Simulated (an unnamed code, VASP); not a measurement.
# Cross-check of HfS2 between VASP and the unnamed code, part 2 of 2

Wanted: the spread between two codes on one cell, functional and k mesh. The structure shown is the start of the unnamed-code relaxation below; VASP solves that cell, so the two are compared at the walk's first step.

VASP 6.6.1 and the unnamed code.

So far. Step 3 (VASP: single point, PBE with D3(BJ), start cell, pair 1): The run ends at a pressure of -3.57 GPa, with forces up to 0.25 eV/Å.

## 6. VASP: single point, PBE with D3(BJ), start cell, pair 2

Level of this step: PBE with D3(BJ); plane waves and PAW (S, Hf_pv) (VASP).

The same cell, functional, mesh and smearing now go to VASP, with its own data sets.

Contents of INCAR:

```
SYSTEM = HfS2
PREC = Accurate
ENCUT = 400
EDIFF = 1E-06
NELM = 120
ISMEAR = 0
SIGMA = 0.02
LREAL = .FALSE.
ALGO = Normal
GGA = PE
IVDW = 12
NBANDS = 17
LASPH = .TRUE.
LORBIT = 11
LWAVE = .FALSE.
LCHARG = .FALSE.
ISIF = 2
GGA_COMPAT = .FALSE.
EFERMI = MIDGAP
KPAR = 2
```

Contents of POSCAR:

```
HfS2
1.0
    3.7138470000      0.0000000000      0.0000000000
   -1.8569240000      3.2162860000      0.0000000000
    0.0000000000      0.0000000000      5.7222690000
S Hf
2 1
Direct
    0.6666667944      0.3333332297      0.7512406355
    0.3333334749      0.6666667703      0.2487595393
    0.0000000000      0.0000000000      0.0000000000
```

Contents of KPOINTS:

```
Automatic mesh
0
Gamma
12 12 8
0 0 0
```

Potentials, in the order of the species: S and Hf_pv (PBE family, release 64).

Started as:

```
$ mpirun -np 2 vasp_std
```

Numbers of over 12 decimals in the logs are rounded to 6 here.

The program printed:

```text
[... set-up lines as in an earlier step ...]
 entering main loop
       N       E                     dE             d eps       ncg     rms          rms(c)
DAV:   1     0.785705825646E+02    0.78571E+02   -0.95591E+03  4502   0.931E+02
DAV:   2    -0.202105228063E+02   -0.98781E+02   -0.96387E+02  5853   0.216E+02
DAV:   3    -0.247650121348E+02   -0.45545E+01   -0.45419E+01  5918   0.421E+01
DAV:   4    -0.248188326876E+02   -0.53821E-01   -0.53794E-01  6235   0.536E+00
[...]
DAV:  12    -0.228478102364E+02   -0.43349E-05   -0.19784E-05  5702   0.233E-02    0.192E-02
DAV:  13    -0.228478123348E+02   -0.20983E-05   -0.61125E-06  5555   0.129E-02    0.676E-03
DAV:  14    -0.228478124261E+02   -0.91265E-07   -0.56469E-07  3868   0.470E-03
   1 F= -.23815652E+02 E0= -.23815652E+02  d E =0.000000E+00
```

Parts of OUTCAR (step 6):

```text
 Edisp (eV)   -0.96784

  Total      -2.49498    -2.49498    -0.72384     0.00000     0.00000     0.00000
  in kB     -58.48323   -58.48324   -16.96703     0.00001     0.00000     0.00000
  external pressure =      -44.64 kB  Pullay stress =        0.00 kB

 POSITION                                       TOTAL-FORCE (eV/Angst)
 -----------------------------------------------------------------------------------
      1.85692      1.07210      4.29880         0.000000     -0.000000      0.248635
     -0.00000      2.14419      1.42347        -0.000000      0.000000     -0.248635
      0.00000      0.00000      0.00000        -0.000000     -0.000000      0.000000
 -----------------------------------------------------------------------------------
    total drift:                               -0.000525     -0.000000     -0.000535

  FREE ENERGIE OF THE ION-ELECTRON SYSTEM (eV)
  ---------------------------------------------------
  free  energy   TOTEN  =       -23.8156521799 eV

  energy  without entropy=      -23.8156521799  energy(sigma->0) =      -23.81565218

[... 1 part as in an earlier step ...]

[... 2 further parts left out ...]
[key lines of the parts left out:]
E-fermi :   3.8814
```

The run ends at a pressure of -4.46 GPa, with forces up to 0.25 eV/Å.

## 7. Side by side

What differs besides the data sets and the points named for the pairs above, as far as they apply: the data sets hold 38 valence electrons in the unnamed code (on its PAW soft_1 files) and 22 in VASP. Total energies have different zeros and are not compared.

Forces (eV/Å; atoms numbered as in POSCAR):

| atom | unnamed code x, y, z | VASP x, y, z |
| --- | --- | --- |
| S1 | 0.000, 0.000, 0.186 | 0.000, 0.000, 0.249 |
| S2 | 0.000, 0.000, -0.186 | 0.000, 0.000, -0.249 |
| Hf3 | 0.000, 0.000, 0.000 | 0.000, 0.000, 0.000 |

The forces differ by 30 meV/Å r.m.s., which is 25.3 % of the r.m.s. force of 0.117 eV/Å (both taken over all components).

## 8. The unnamed code: relaxation, PBE with D3(BJ)

The two programs are compared at the cell with which this relaxation starts, whose forces are those of its first step. The cell compared in this pair holds 69.38 Å³, against 68.35 Å³ for the pair before.

The structure compared here is the start of the unnamed-code relaxation; VASP solves that cell, so the two are compared at the walk's first step.

Contents of input.yaml:

```yaml
crystal:
  lattice:
    - [3.7499039172, 0.0, 0.0]
    - [-1.8749519586, 3.2475120541, 0.0]
    - [0.0, 0.0, 5.6970010285]
  atoms:
    - { symbol: S, position: [0.6666666667, 0.3333333333, 0.7531194441] }
    - { symbol: S, position: [0.3333333333, 0.6666666667, 0.2468805559] }
    - { symbol: Hf, position: [0.0, 0.0, 0.0] }
kpoints:
  mp_grid: { grid: [12, 12, 8] }
hamiltonian:
  xc: pbe
  dispersion: d3bj
  pseudopotentials: { kind: paw, paw: { folder: soft_1 } }
scf:
  occupations: { method: gaussian, width: 0.02 }
output:
  forces: true
  stress: true
  eigenvalues: true
relax:
  adjacent_minimum: "off"
  f_tol: 0.001
  max_steps: 60
  cell: { stress_tol: 0.01, fix: [a, b, gamma] }
```

Started as:

```
$ dft run input.yaml --threads 4 --pin off --max-ram 10240MiB --backend cpu --events-out ev --progress --plain --runs-dir out
```

The program printed:

```text
[...]
Crystal: 3 atoms, lattice volume = 69.377 Å³
Basis set: ecut = 420 eV, 1387 PW (Γ), exchange–correlation on 54×54×80 points (8 copies of the dense FFT grid, shifted against one another)
Bands: 23, of which v1, the nominal top of the filled ones, is band 19 counted from 1 (18 counted from 0)
Symmetry: 12 space group operations
[...]
k-points: 131 of 1152
[...]
k-point 130: bands = [... 15 lower, 4.4400, 5.9528, 6.5226, 6.5226, 10.6096, 11.3925, 11.3925, 14.0921]
--- Relaxed structure (4 steps of the walk, 3 accepted, 1 SCFs on fresh bases) ---
[...]
cell:  # Å, volume = 69.0506 Å³
    - [3.749904, 0, 0.0]
    - [-1.874952, 3.247512, 0]
    - [0.0, 0, 5.670173]
  atoms:
    - { symbol: S, position: [0.666667, 0.333333, 0.755005] }
    - { symbol: S, position: [0.333333, 0.666667, 0.244995] }
    - { symbol: Hf, position: [0, 0, 0.0] }
[key lines of the parts left out:]
SCF converged after 9 iterations
Free energy (F): -17531.907586 eV
Fermi energy:    8.895213 eV
P = ⅓ Tr σ = -3.8449 GPa (-38.449 kbar)
```

The job ended after 14 s (4 threads of Arm Neoverse V2, shared host; peak memory 0.49 GiB).

## 9. VASP: single point, PBE with D3(BJ), start cell, pair 3

The same cell, functional, mesh and smearing now go to VASP, with its own data sets.

INCAR is that of step 6.

Contents of POSCAR:

```
HfS2
1.0
    3.7499040000      0.0000000000      0.0000000000
   -1.8749520000      3.2475120000      0.0000000000
    0.0000000000      0.0000000000      5.6970010000
S Hf
2 1
Direct
    0.6666666667      0.3333333333      0.7531194044
    0.3333333333      0.6666666667      0.2468805956
    0.0000000000      0.0000000000      0.0000000000
```

KPOINTS is that of step 6.

Started as:

```
$ mpirun -np 2 vasp_std
```

The program printed:

```text
[... set-up lines as in an earlier step ...]
 entering main loop
       N       E                     dE             d eps       ncg     rms          rms(c)
DAV:   1     0.772767462583E+02    0.77277E+02   -0.95589E+03  4526   0.928E+02
DAV:   2    -0.203624202846E+02   -0.97639E+02   -0.95162E+02  5852   0.214E+02
DAV:   3    -0.248040972369E+02   -0.44417E+01   -0.44300E+01  5946   0.417E+01
DAV:   4    -0.248561873724E+02   -0.52090E-01   -0.52066E-01  6266   0.529E+00
[...]
DAV:  12    -0.228181677234E+02   -0.70435E-05   -0.21388E-05  5526   0.247E-02    0.139E-02
DAV:  13    -0.228181701225E+02   -0.23991E-05   -0.77298E-06  5687   0.143E-02    0.874E-03
DAV:  14    -0.228181701738E+02   -0.51323E-07   -0.73859E-07  3886   0.506E-03
   1 F= -.23770489E+02 E0= -.23770489E+02  d E =0.000000E+00
```

Hardware: 2 MPI ranks of Intel Xeon Platinum 8259CL at 2.50GHz (Skylake/Cascade Lake), shared host.

From OUTCAR (step 9):

```text
 Edisp (eV)   -0.95232

  Total      -3.08387    -3.08387    -0.70639     0.00000    -0.00000    -0.00000
  in kB     -71.21805   -71.21804   -16.31325     0.00000    -0.00000    -0.00000
  external pressure =      -52.92 kB  Pullay stress =        0.00 kB

 POSITION                                       TOTAL-FORCE (eV/Angst)
 -----------------------------------------------------------------------------------
      1.87495      1.08250      4.29052        -0.000000      0.000000      0.243869
     -0.00000      2.16501      1.40648         0.000000     -0.000000     -0.243869
      0.00000      0.00000      0.00000         0.000000      0.000000      0.000000
 -----------------------------------------------------------------------------------
    total drift:                               -0.000000     -0.000000     -0.000000

  FREE ENERGIE OF THE ION-ELECTRON SYSTEM (eV)
  ---------------------------------------------------
  free  energy   TOTEN  =       -23.7704887809 eV

  energy  without entropy=      -23.7704887809  energy(sigma->0) =      -23.77048878

[... 1 part as in an earlier step ...]

[... 2 further parts left out ...]
[key lines of the parts left out:]
E-fermi :   3.8146
```

The run ends at a pressure of -5.29 GPa, with forces up to 0.24 eV/Å.

## 10. Differences

What differs besides the data sets and the points named for the pairs above, as far as they apply: the data sets hold 38 valence electrons in the unnamed code (on its PAW soft_1 files) and 22 in VASP. Total energies have different zeros and are not compared.

Forces (eV/Å; atoms numbered as in POSCAR):

| atom | unnamed code x, y, z | VASP x, y, z |
| --- | --- | --- |
| S1 | 0.000, 0.000, 0.182 | 0.000, 0.000, 0.244 |
| S2 | 0.000, 0.000, -0.182 | 0.000, 0.000, -0.244 |
| Hf3 | 0.000, 0.000, 0.000 | 0.000, 0.000, 0.000 |

The forces differ by 29 meV/Å r.m.s., which is 25.4 % of the r.m.s. force of 0.115 eV/Å (both taken over all components).

## 11. Outcome

```
r.m.s. force difference (single point, PBE with D3(BJ), start cell, pair 1) : 30 meV/Å
r.m.s. force difference (single point, PBE with D3(BJ), start cell, pair 2) : 30 meV/Å
r.m.s. force difference (single point, PBE with D3(BJ), start cell, pair 3) : 29 meV/Å
```

The r.m.s. force difference is 30 meV/Å (single point, PBE with D3(BJ), start cell, pair 1), beyond the 12 meV/Å picked in this series as the mark of a large difference. The data sets hold unlike numbers of valence electrons (38 in the unnamed code and 22 in VASP), so part of the differences may come from the potentials. What causes the difference of the single point, PBE with D3(BJ), start cell, pair 1 pair stays open here. What causes the difference of the single point, PBE with D3(BJ), start cell, pair 2 pair stays open here. What causes the difference of the single point, PBE with D3(BJ), start cell, pair 3 pair stays open here. 11 further pairs of this series are not shown here. How closely two codes agree says nothing of how well the functional describes the real material.

[Lines on the potential files, build, host, timing and source positions are cut from VASP's logs without a mark.]

[Logs are printed without paths, hosts, clocks, repeated set-up lines and the standing remarks that a program may print on its own settings, such as how far it seeks lower states.]

[Hosts, paths, dates, database ids (printed as entryN), source tags and the programs' standing remarks are cut or masked in the printed files.]

[VASP runs that did not converge can be left out without a line of their own.]
